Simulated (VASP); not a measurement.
BaAs2Rh2, 5 atoms in the cell. The structure is tetragonal, space group I4/mmm (No. 139). The conventional cell has a = 4.061 Å, b = 4.061 Å, c = 13.060 Å, α = 90.00°, β = 90.00°, γ = 90.00°. Around Ba (site symmetry 4/mmm) lie 8 As at 3.44 Å and 8 Rh at 3.85 Å. As (site symmetry 4mm) has 4 Rh at 2.45 Å as nearest neighbours. Around Rh (site symmetry -4m2) lie 4 As at 2.45 Å. The cell is a database's computed one.

* Program: VASP 6.6.1
* Task: single point
* Functional: PBE
* Potentials or basis: VASP PAW PBE potentials, release 64 (Ba_sv, As, Rh_pv)
* Cutoff: 520 eV
* k mesh: 2 × 2 × 2
* Occupations: fermi-dirac, width 0.025852 eV
* Spin: collinear spin, twin_end start
* Starting moments: [0.09, 0.0, 0.0, 0.02, 0.02] μB
* Dipole correction: no
* Further INCAR settings: ALGO = Fast; EDIFF = 1e-06; NBANDS = 37

Potentials or basis: VASP PAW PBE potentials, release 64 (Ba_sv, As, Rh_pv).

Command:

```sh
$ cat potpaw_PBE.64/Ba_sv/POTCAR potpaw_PBE.64/As/POTCAR potpaw_PBE.64/Rh_pv/POTCAR > POTCAR
$ mpirun -np 1 vasp_std > vasp.out
```

Hardware: 1 thread of AMD EPYC 7R43 64-Core Processor (Zen 3), on a shared host.

How long does it take, and how much memory?

Run time: 3.3 min on 1 thread of AMD EPYC 7R43 64-Core Processor (Zen 3) (shared host), peak memory 0.47 GiB. Counts: scf iterations 18, k points 4.
